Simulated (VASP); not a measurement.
**Which magnetic order does Fe3PO7 (Grattarolaite) take?**

Aim: compare collinear orders of Fe3PO7 (Grattarolaite). The start is a cell from a database of measured crystal structures.

Main program and level: VASP 6.6.1; PBE, DFT+U (Fe d 4.5 eV), spin-polarised, from parallel moments; plane waves and PAW (Fe, P, O), in the first sound run; inputs show where later runs differ.

**1. Set-up**

It takes space group R3m (No. 160, trigonal). The conventional cell has a = 8.006 Å, b = 8.006 Å, c = 6.863 Å, α = 90.00°, β = 90.00°, γ = 120.00°. Nearest to Fe lie 5 O at 1.89 to 2.19 Å. Nearest to P lie 4 O at 1.50 to 1.57 Å. Nearest to O lie 1 P at 1.57 Å and 3 Fe at 2.19 Å. Nearest to O lie 3 Fe at 1.89 to 1.92 Å. O has 1 P at 1.50 Å and 1 Fe at 1.92 Å nearest. Farther neighbours and most contacts between anions are not listed.

Coordinates:

```cif
data_structure
_symmetry_space_group_name_H-M 'P 1'
_symmetry_Int_Tables_number 1
_cell_length_a 5.1574
_cell_length_b 5.1574
_cell_length_c 5.1574
_cell_angle_alpha 101.822
_cell_angle_beta 101.822
_cell_angle_gamma 101.822
_cell_volume 126.99
loop_
_atom_site_label
_atom_site_type_symbol
_atom_site_fract_x
_atom_site_fract_y
_atom_site_fract_z
_atom_site_occupancy
Fe1 Fe 0.53950 0.14850 0.53950 1
Fe2 Fe 0.53950 0.53950 0.14850 1
Fe3 Fe 0.14850 0.53950 0.53950 1
P4 P 0.00000 0.00000 0.00000 1
O5 O 0.22890 0.22890 0.22890 1
O6 O 0.38950 0.76680 0.38950 1
O7 O 0.38950 0.38950 0.76680 1
O8 O 0.76680 0.38950 0.38950 1
O9 O 0.83300 0.14400 0.83300 1
O10 O 0.83300 0.83300 0.14400 1
O11 O 0.14400 0.83300 0.83300 1
```

**2. Magnetic order, 11 atoms, start order ferro**

Each run starts from other signs of the moments at the same geometry and cutoff; gentle mixing helps it keep them. Any wave vector in a name is a fraction of the reciprocal vectors of the first cell as typed.

The input, INCAR:

```
SYSTEM = Fe3PO7
PREC = Normal
ENCUT = 480
EDIFF = 1E-06
NELM = 150
ISMEAR = -1
SIGMA = 0.05
LREAL = .FALSE.
ALGO = Normal
GGA = PE
NBANDS = 48
ISPIN = 2
MAGMOM = 4 4 4 0 0 0 0 0 0 0 0
LDAU = .TRUE.
LDAUTYPE = 2
LDAUL = 2 -1 -1
LDAUU = 4.5 0 0
LDAUJ = 0 0 0
LDAUPRINT = 1
LASPH = .TRUE.
LMAXMIX = 4
LORBIT = 11
LWAVE = .FALSE.
LCHARG = .TRUE.
KPAR = 4
AMIX = 0.2
BMIX = 1E-04
AMIX_MAG = 0.8
BMIX_MAG = 1E-04
```

The input, POSCAR:

```
Fe3PO7
1.0
    4.0030000000      2.3111331276      2.2876666667
   -4.0030000000      2.3111331276      2.2876666667
    0.0000000000     -4.6222662551      2.2876666667
Fe P O
3 1 7
Direct
    0.5395000000      0.1485000000      0.5395000000
    0.5395000000      0.5395000000      0.1485000000
    0.1485000000      0.5395000000      0.5395000000
    0.0000000000      0.0000000000      0.0000000000
    0.2289000000      0.2289000000      0.2289000000
    0.3895000000      0.7668000000      0.3895000000
    0.3895000000      0.3895000000      0.7668000000
    0.7668000000      0.3895000000      0.3895000000
    0.8330000000      0.1440000000      0.8330000000
    0.8330000000      0.8330000000      0.1440000000
    0.1440000000      0.8330000000      0.8330000000
```

The input, KPOINTS:

```
Automatic mesh
0
Gamma
6 6 6
0 0 0
```

The projector-augmented-wave data sets are Fe, P and O (PBE family, release 64).

On the command line:

```
mpirun -np 4 vasp_std
```

Log:

```text
[banner, memory and clock lines left out]
running    4 mpi-ranks, on    1 nodes
 distrk:  each k-point on    1 cores,    4 groups
 distr:  one band on    1 cores,    1 groups

 POSCAR found type information on POSCAR FeP O
 POSCAR found :  3 types and      11 ions
 LDA part: xc-table for (Slater+PW92), standard interpolation
 POSCAR, INCAR and KPOINTS ok, starting setup
 FFT: planning ... GRIDC
 FFT: planning ... GRID_SOFT
 FFT: planning ... GRID
 WAVECAR not read
 entering main loop
       N       E                     dE             d eps       ncg     rms          rms(c)
DAV:   1     0.854347806178E+03    0.85435E+03   -0.31192E+04  6144   0.150E+03
DAV:   2     0.449361743673E+02   -0.80941E+03   -0.73221E+03  6640   0.419E+02
DAV:   3    -0.918279233504E+02   -0.13676E+03   -0.13330E+03  7208   0.202E+02
DAV:   4    -0.980380819236E+02   -0.62102E+01   -0.61717E+01  7944   0.466E+01
DAV:   5    -0.982437299755E+02   -0.20565E+00   -0.20539E+00  8520   0.768E+00    0.515E+01
DAV:   6    -0.788305287671E+02    0.19413E+02   -0.41699E+01  9488   0.697E+01    0.503E+01
DAV:   7    -0.757856919514E+02    0.30448E+01   -0.20981E+01  9608   0.606E+01    0.474E+01
DAV:   8    -0.772522991219E+02   -0.14666E+01   -0.99216E+00  8824   0.540E+01    0.285E+01
DAV:   9    -0.778484477893E+02   -0.59615E+00   -0.26888E+01  9368   0.109E+02    0.463E+01
DAV:  10    -0.759416059271E+02    0.19068E+01   -0.14865E+01  8568   0.690E+01    0.468E+00
DAV:  11    -0.760944374120E+02   -0.15283E+00   -0.17472E+00  7408   0.739E+00    0.414E+00
DAV:  12    -0.759834029429E+02    0.11103E+00   -0.22666E-01  9200   0.924E+00    0.143E+00
DAV:  13    -0.759834863510E+02   -0.83408E-04   -0.16722E-01  9736   0.506E+00    0.776E-01
DAV:  14    -0.759845614704E+02   -0.10751E-02   -0.32228E-02  8336   0.133E+00    0.416E-01
DAV:  15    -0.759846671883E+02   -0.10572E-03   -0.78511E-03  8776   0.120E+00    0.507E-01
DAV:  16    -0.759848552371E+02   -0.18805E-03   -0.32273E-03  9432   0.798E-01    0.130E-01
DAV:  17    -0.759847642851E+02    0.90952E-04   -0.57767E-04  8784   0.204E-01    0.758E-02
DAV:  18    -0.759847691707E+02   -0.48856E-05   -0.17828E-04  8432   0.767E-02    0.347E-02
DAV:  19    -0.759847748685E+02   -0.56978E-05   -0.21463E-05  7728   0.558E-02    0.228E-02
DAV:  20    -0.759847747514E+02    0.11711E-06   -0.23174E-05  9280   0.597E-02    0.200E-02
DAV:  21    -0.759847750645E+02   -0.31307E-06   -0.38054E-06  6128   0.128E-02
   1 F= -.75984775E+02 E0= -.75984775E+02  d E =-.894942E-09  mag=    15.0000
```

Elapsed: 62 s, on 4 MPI ranks of Intel Xeon 6975P-C (Granite Rapids), shared host; peak memory 1.3 GiB.

The logs omit lines about the potential files and the build; timing stands in the text.

Parts of OUTCAR (step 2):

```text
ion  position               nearest neighbor table
   1  0.539  0.148  0.539-   6 1.89   9 1.92   7 1.92   8 1.92   5 2.19
   2  0.539  0.539  0.148-   7 1.89  10 1.92   8 1.92   6 1.92   5 2.19
   3  0.148  0.539  0.539-   8 1.89  11 1.92   7 1.92   6 1.92   5 2.19
   4  0.000  0.000  0.000-   9 1.50  11 1.50  10 1.50   5 1.57
   5  0.229  0.229  0.229-   4 1.57   3 2.19   1 2.19   2 2.19
   6  0.389  0.767  0.389-   1 1.89   2 1.92   3 1.92
   7  0.389  0.389  0.767-   2 1.89   1 1.92   3 1.92
   8  0.767  0.389  0.389-   3 1.89   2 1.92   1 1.92
   9  0.833  0.144  0.833-   4 1.50   1 1.92
  10  0.833  0.833  0.144-   4 1.50   2 1.92
  11  0.144  0.833  0.833-   4 1.50   3 1.92

  LATTYP: Found a trigonal (rhomboedric) cell.
 ALAT       =     5.1573989676
 COS(alpha) =    -0.2048686873

 Subroutine GETGRP returns: Found  6 space group operations
 (whereof  6 operations were pure point group operations)

The static configuration has the point symmetry C_3v.

 Found     32 irreducible k-points:

   k-points           NKPTS =     32   k-points in BZ     NKDIM =     32   number of bands    NBANDS=     48

   dimension x,y,z NGX =    28 NGY =   28 NGZ =   28
   dimension x,y,z NGXF=    56 NGYF=   56 NGZF=   56

   ENCUT  =  480.0 eV  35.28 Ry    5.94 a.u.   9.21  9.21  9.21*2*pi/ulx,y,z

   NELECT =      71.0000    total number of electrons

 k-points in reciprocal lattice and weights: Automatic mesh
   0.00000000  0.00000000  0.00000000       0.005
   0.16666667 -0.00000000 -0.00000000       0.028
   0.33333333 -0.00000000 -0.00000000       0.028
   0.50000000 -0.00000000  0.00000000       0.014
   0.16666667  0.16666667 -0.00000000       0.028
   0.33333333  0.16666667  0.00000000       0.056
   0.50000000  0.16666667 -0.00000000       0.056
  -0.33333333  0.16666667  0.00000000       0.056
  -0.16666667  0.16666667  0.00000000       0.028
[...]
-0.33333333  0.50000000  0.33333333       0.028
   0.50000000  0.50000000  0.50000000       0.005

atom =   1  type =  1  l = 2

 onsite density matrix

spin component  1

  1.0053 -0.0014 -0.0105 -0.0198  0.0019
 -0.0014  1.0122  0.0017 -0.0232 -0.0214
 -0.0105  0.0017  0.9992 -0.0029  0.0061
 -0.0198 -0.0232 -0.0029  1.0391 -0.0014
  0.0019 -0.0214  0.0061 -0.0014  1.0075

spin component  2

  0.1447 -0.0197 -0.0354 -0.0369  0.0056
 -0.0197  0.1497  0.0093 -0.0507 -0.0597
 -0.0354  0.0093  0.1275 -0.0162  0.0204
 -0.0369 -0.0507 -0.0162  0.2083 -0.0197
  0.0056 -0.0597  0.0204 -0.0197  0.1512

 occupancies and eigenvectors

  o =  0.0644  v =  0.0000  0.0000  0.0000  0.0000  0.0000  0.3096  0.6800 -0.0000  0.3926  0.5363      0.0000  0.0000  0.0000  0.0000  0.0000  0.0000  0.0000  0.0000  0.0000  0.0000
  o =  0.0868  v =  0.0000  0.0000  0.0000  0.0000  0.0000 -0.5579  0.1002 -0.7381 -0.1736  0.3221      0.0000  0.0000  0.0000  0.0000  0.0000  0.0000  0.0000  0.0000  0.0000  0.0000
  o =  0.1752  v =  0.0000  0.0000  0.0000  0.0000  0.0000  0.6372 -0.0505 -0.6697  0.0874 -0.3679      0.0000  0.0000  0.0000  0.0000  0.0000  0.0000  0.0000  0.0000  0.0000  0.0000
  o =  0.2104  v =  0.0000  0.0000  0.0000  0.0000  0.0000  0.3926 -0.5363  0.0000 -0.3096  0.6800      0.0000  0.0000  0.0000  0.0000  0.0000  0.0000  0.0000  0.0000  0.0000  0.0000
  o =  0.2446  v =  0.0000  0.0000  0.0000  0.0000  0.0000  0.1808  0.4872  0.0825 -0.8439 -0.1044      0.0000  0.0000  0.0000  0.0000  0.0000  0.0000  0.0000  0.0000  0.0000  0.0000
  o =  0.9810  v = -0.3133 -0.6749  0.0000 -0.3897 -0.5426  0.0000  0.0000  0.0000  0.0000  0.0000      0.0000  0.0000  0.0000  0.0000  0.0000  0.0000  0.0000  0.0000  0.0000  0.0000
  o =  0.9858  v = -0.5989  0.1160 -0.6841 -0.2009  0.3458  0.0000  0.0000  0.0000  0.0000  0.0000      0.0000  0.0000  0.0000  0.0000  0.0000  0.0000  0.0000  0.0000  0.0000  0.0000
  o =  1.0110  v =  0.5562 -0.1179 -0.7293  0.2042 -0.3211  0.0000  0.0000  0.0000  0.0000  0.0000      0.0000  0.0000  0.0000  0.0000  0.0000  0.0000  0.0000  0.0000  0.0000  0.0000
  o =  1.0264  v =  0.3897 -0.5426 -0.0000 -0.3133  0.6749  0.0000  0.0000  0.0000  0.0000  0.0000      0.0000  0.0000  0.0000  0.0000  0.0000  0.0000  0.0000  0.0000  0.0000  0.0000
  o =  1.0591  v = -0.2862 -0.4719  0.0141  0.8173  0.1652  0.0000  0.0000  0.0000  0.0000  0.0000      0.0000  0.0000  0.0000  0.0000  0.0000  0.0000  0.0000  0.0000  0.0000  0.0000

atom =   2  type =  1  l = 2

 onsite density matrix

spin component  1

  1.0086 -0.0000  0.0000 -0.0222  0.0000
 -0.0000  1.0525 -0.0034  0.0000 -0.0191
  0.0000 -0.0034  0.9992  0.0000 -0.0121
 -0.0222  0.0000  0.0000  0.9988 -0.0000
  0.0000 -0.0191 -0.0121 -0.0000  1.0042

spin component  2

  0.1544  0.0000 -0.0000 -0.0710  0.0000
  0.0000  0.2376 -0.0187  0.0000 -0.0255
 -0.0000 -0.0187  0.1275 -0.0000 -0.0409
 -0.0710  0.0000 -0.0000  0.1204 -0.0000
  0.0000 -0.0255 -0.0409 -0.0000  0.1415

 occupancies and eigenvectors

  o =  0.0644  v =  0.0000  0.0000  0.0000  0.0000  0.0000 -0.6193  0.0000 -0.0000 -0.7852  0.0000      0.0000  0.0000  0.0000  0.0000  0.0000  0.0000  0.0000  0.0000  0.0000  0.0000
  o =  0.0868  v =  0.0000  0.0000  0.0000  0.0000  0.0000  0.0000  0.2004  0.7381  0.0000  0.6443      0.0000  0.0000  0.0000  0.0000  0.0000  0.0000  0.0000  0.0000  0.0000  0.0000
  o =  0.1752  v =  0.0000  0.0000  0.0000  0.0000  0.0000  0.0000  0.1009 -0.6697  0.0000  0.7358      0.0000  0.0000  0.0000  0.0000  0.0000  0.0000  0.0000  0.0000  0.0000  0.0000
  o =  0.2104  v =  0.0000  0.0000  0.0000  0.0000  0.0000 -0.7852  0.0000  0.0000  0.6193 -0.0000      0.0000  0.0000  0.0000  0.0000  0.0000  0.0000  0.0000  0.0000  0.0000  0.0000
  o =  0.2446  v =  0.0000  0.0000  0.0000  0.0000  0.0000  0.0000 -0.9745  0.0825 -0.0000  0.2087      0.0000  0.0000  0.0000  0.0000  0.0000  0.0000  0.0000  0.0000  0.0000  0.0000
  o =  0.9810  v =  0.6266  0.0000 -0.0000  0.7794 -0.0000  0.0000  0.0000  0.0000  0.0000  0.0000      0.0000  0.0000  0.0000  0.0000  0.0000  0.0000  0.0000  0.0000  0.0000  0.0000
  o =  0.9858  v =  0.0000 -0.2320 -0.6841  0.0000 -0.6916  0.0000  0.0000  0.0000  0.0000  0.0000      0.0000  0.0000  0.0000  0.0000  0.0000  0.0000  0.0000  0.0000  0.0000  0.0000
  o =  1.0110  v =  0.0000 -0.2358  0.7293  0.0000 -0.6423  0.0000  0.0000  0.0000  0.0000  0.0000      0.0000  0.0000  0.0000  0.0000  0.0000  0.0000  0.0000  0.0000  0.0000  0.0000
  o =  1.0264  v = -0.7794  0.0000 -0.0000  0.6266 -0.0000  0.0000  0.0000  0.0000  0.0000  0.0000      0.0000  0.0000  0.0000  0.0000  0.0000  0.0000  0.0000  0.0000  0.0000  0.0000
[...]
o =  0.0868  v =  0.0000  0.0000  0.0000  0.0000  0.0000  0.5579  0.1002 -0.7381  0.1736  0.3221      0.0000  0.0000  0.0000  0.0000  0.0000  0.0000  0.0000  0.0000  0.0000  0.0000
  o =  0.1752  v =  0.0000  0.0000  0.0000  0.0000  0.0000 -0.6372 -0.0505 -0.6697 -0.0874 -0.3679      0.0000  0.0000  0.0000  0.0000  0.0000  0.0000  0.0000  0.0000  0.0000  0.0000
  o =  0.2104  v =  0.0000  0.0000  0.0000  0.0000  0.0000 -0.3926 -0.5363  0.0000  0.3096  0.6800      0.0000  0.0000  0.0000  0.0000  0.0000  0.0000  0.0000  0.0000  0.0000  0.0000
  o =  0.2446  v =  0.0000  0.0000  0.0000  0.0000  0.0000 -0.1808  0.4872  0.0825  0.8439 -0.1044      0.0000  0.0000  0.0000  0.0000  0.0000  0.0000  0.0000  0.0000  0.0000  0.0000
  o =  0.9810  v =  0.3133 -0.6749  0.0000  0.3897 -0.5426  0.0000  0.0000  0.0000  0.0000  0.0000      0.0000  0.0000  0.0000  0.0000  0.0000  0.0000  0.0000  0.0000  0.0000  0.0000
  o =  0.9858  v = -0.5989 -0.1160  0.6841 -0.2009 -0.3458  0.0000  0.0000  0.0000  0.0000  0.0000      0.0000  0.0000  0.0000  0.0000  0.0000  0.0000  0.0000  0.0000  0.0000  0.0000
  o =  1.0110  v =  0.5562  0.1179  0.7293  0.2042  0.3211  0.0000  0.0000  0.0000  0.0000  0.0000      0.0000  0.0000  0.0000  0.0000  0.0000  0.0000  0.0000  0.0000  0.0000  0.0000
  o =  1.0264  v =  0.3897  0.5426  0.0000 -0.3133 -0.6749  0.0000  0.0000  0.0000  0.0000  0.0000      0.0000  0.0000  0.0000  0.0000  0.0000  0.0000  0.0000  0.0000  0.0000  0.0000
  o =  1.0591  v = -0.2862  0.4719 -0.0141  0.8173 -0.1652  0.0000  0.0000  0.0000  0.0000  0.0000      0.0000  0.0000  0.0000  0.0000  0.0000  0.0000  0.0000  0.0000  0.0000  0.0000

 average (electrostatic) potential at core
       1 -48.8082       2 -48.8082       3 -48.8082       4 -86.9151       5 -72.5898
       6 -71.5861       7 -71.5861       8 -71.5861       9 -72.0261      10 -72.0261
      11 -72.0261

 E-fermi :   3.0699

 spin component 1
 k-point     1 :       0.0000    0.0000    0.0000
  band No.  band energies     occupation
    ...
     39       1.2828      1.00000
     40       1.7447      1.00000
     41       1.7713      1.00000
     42       2.0108      1.00000
     43       2.0108      1.00000
     44       6.9201      0.00000
     45      11.2457      0.00000
     46      11.2457      0.00000
     47      11.2950      0.00000
     48      12.5449      0.00000

 k-point     2 :       0.1667   -0.0000   -0.0000
  band No.  band energies     occupation
    ...
     39       1.5110      1.00000
     40       1.6174      1.00000
     41       1.7177      1.00000
     42       1.9627      1.00000
     43       1.9651      1.00000
     44       7.2934      0.00000
     45      10.9704      0.00000
     46      11.3515      0.00000
     47      11.4079      0.00000
     48      12.4759      0.00000

 k-point     3 :       0.3333   -0.0000   -0.0000
  band No.  band energies     occupation
    ...
     39       1.5375      1.00000
     40       1.5770      1.00000
     41       1.7094      1.00000
     42       1.9629      1.00000
     43       2.0057      1.00000
     44       8.1995      0.00000
     45      10.3138      0.00000
     46      11.4804      0.00000
     47      11.6235      0.00000
     48      12.3976      0.00000

 k-point     4 :       0.5000   -0.0000    0.0000
  band No.  band energies     occupation
    ...
     39       1.4562      1.00000
     40       1.6464      1.00000
     41       1.6724      1.00000
     42       1.9848      1.00000
     43       2.1117      1.00000
     44       9.2264      0.00000
     45       9.3789      0.00000
     46      11.4890      0.00000
     47      11.8567      0.00000
     48      12.2686      0.00000

 k-point     5 :       0.1667    0.1667   -0.0000
  band No.  band energies     occupation
    ...
     39       1.6165      1.00000
     40       1.7218      1.00000
     41       1.7259      1.00000
     42       1.9571      1.00000
     43       1.9676      1.00000
     44       7.7862      0.00000
     45      10.9522      0.00000
     46      11.0301      0.00000
     47      11.4353      0.00000
     48      12.4521      0.00000

 k-point     6 :       0.3333    0.1667    0.0000
  band No.  band energies     occupation
    ...
     39       1.6037      1.00000
     40       1.6849      1.00000
     41       1.7668      1.00000
     42       1.9470      1.00000
     43       2.0521      1.00000
     44       8.6891      0.00000
     45      10.2244      0.00000
     46      11.1371      0.00000
     47      11.5135      0.00000
     48      12.1688      0.00000

  Total        6.7443827      6.7443827      5.7164183      0.0000000      0.0000000      0.0000000
  in kB       85.0938637     85.0938637     72.1240380      0.0000000      0.0000000      0.0000000
  external PRESSURE =      80.7705885 kB  Pullay stress =       0.0000000 kB

  energy-cutoff  :      480.00
  volume of cell :      126.99
      direct lattice vectors                 reciprocal lattice vectors
     4.003000000  2.311133128  2.287666667     0.124906320  0.072114698  0.145708874
    -4.003000000  2.311133128  2.287666667    -0.124906320  0.072114698  0.145708874
     0.000000000 -4.622266255  2.287666667     0.000000000 -0.144229395  0.145708874

 POSITION                                       TOTAL-FORCE (eV/Angst)
 -----------------------------------------------------------------------------------
      1.56517     -0.90365      2.80811         0.002243     -0.001295      0.137842
      0.00000      1.80731      2.80811        -0.000000      0.002590      0.137842
     -1.56517     -0.90365      2.80811        -0.002243     -0.001295      0.137842
      0.00000      0.00000      0.00000        -0.000000      0.000000      0.392406
      0.00000      0.00000      1.57094        -0.000000      0.000000      0.699959
     -1.51033      0.87199      3.53628        -0.045113      0.026046     -0.104099
      0.00000     -1.74398      3.53628        -0.000000     -0.052093     -0.104099
      1.51033      0.87199      3.53628         0.045113      0.026046     -0.104099
      2.75807     -1.59237      4.14068        -1.303373      0.752503     -0.397864
      0.00000      3.18474      4.14068        -0.000000     -1.505006     -0.397864
     -2.75807     -1.59237      4.14068         1.303373      0.752503     -0.397864
 -----------------------------------------------------------------------------------
    total drift:                               -0.000000      0.000007      0.016053

  FREE ENERGIE OF THE ION-ELECTRON SYSTEM (eV)
  ---------------------------------------------------
  free  energy   TOTEN  =       -75.9847750645 eV

  energy  without entropy=      -75.9847750636  energy(sigma->0) =      -75.98477506

 total charge
# of ion       s       p       d       tot
------------------------------------------
    1        0.395   0.569   5.817   6.782
    2        0.395   0.569   5.817   6.782
    3        0.395   0.569   5.817   6.782
    4        0.916   1.566   0.000   2.482
    5        1.567   3.606   0.000   5.173
    6        1.561   3.511   0.000   5.072
    7        1.561   3.511   0.000   5.072
    8        1.561   3.511   0.000   5.072
    9        1.568   3.645   0.000   5.213
   10        1.568   3.645   0.000   5.213
   11        1.568   3.645   0.000   5.213
--------------------------------------------------
tot         13.056  28.347  17.451  58.854

 magnetization (x)
# of ion       s       p       d       tot
------------------------------------------
    1        0.029   0.064   4.275   4.368
    2        0.029   0.064   4.275   4.368
    3        0.029   0.064   4.275   4.368
    4        0.008   0.020   0.000   0.029
    5        0.016   0.140   0.000   0.156
    6        0.016   0.330   0.000   0.347
    7        0.016   0.330   0.000   0.347
    8        0.016   0.330   0.000   0.347
    9        0.010   0.104   0.000   0.114
   10        0.010   0.104   0.000   0.114
   11        0.010   0.104   0.000   0.114
--------------------------------------------------
tot          0.190   1.655  12.824  14.669

[... 6 further parts left out ...]
```

The magnetic state follows from one typed start and may not be the lowest. The gap is read on the k-mesh alone, so it is an upper bound where the band edges lie off the mesh.

This step gave:

| Quantity | Value |
| --- | --- |
| electronic cycles | 21 |
| electrons | 71 |
| free energy (TOTEN) | -75.9848 eV |
| Fermi energy | 3.070 eV |
| moment of the cell, from the last line of the log | 15 μB |
| metallic | no |
| gap on the k-mesh | 1.934 eV |
| least direct gap on the k-mesh | 2.093 eV |

Spin moment in the PAW sphere by atom:

| atom | spin moment in the PAW sphere (μB) |
| --- | --- |
| Fe1 | 4.37 |
| Fe2 | 4.37 |
| Fe3 | 4.37 |
| P4 | 0.03 |
| O5 | 0.16 |
| O6 | 0.35 |
| O7 | 0.35 |
| O8 | 0.35 |
| O9 | 0.11 |
| O10 | 0.11 |
| O11 | 0.11 |

Force by atom:

| atom | x (eV/Å) | y (eV/Å) | z (eV/Å) | size |
| --- | --- | --- | --- | --- |
| Fe1 | 0.00 | 0.00 | 0.14 | 0.14 |
| Fe2 | 0.00 | 0.00 | 0.14 | 0.14 |
| Fe3 | 0.00 | 0.00 | 0.14 | 0.14 |
| P4 | 0.00 | 0.00 | 0.39 | 0.39 |
| O5 | 0.00 | 0.00 | 0.70 | 0.70 |
| O6 | -0.05 | 0.03 | -0.10 | 0.12 |
| O7 | 0.00 | -0.05 | -0.10 | 0.12 |
| O8 | 0.05 | 0.03 | -0.10 | 0.12 |
| O9 | -1.30 | 0.75 | -0.40 | 1.56 |
| O10 | 0.00 | -1.51 | -0.40 | 1.56 |
| O11 | 1.30 | 0.75 | -0.40 | 1.56 |

(Part 1 of 4 ends here.)

[Lines on the potential files, build, host, timing and source positions are cut from VASP's logs without a mark.]

[Logs are printed without paths, hosts, clocks, repeated set-up lines and the standing remarks that a program may print on its own settings, such as how far it seeks lower states.]

[Hosts, paths, dates, database ids (printed as entryN), source tags and the programs' standing remarks are cut or masked in the printed files.]

[Runs that stopped without an error message from VASP are left out.]

[In band tables of VASP the shares of atoms and orbitals are scaled to a sum of 1 inside the atoms' spheres.]
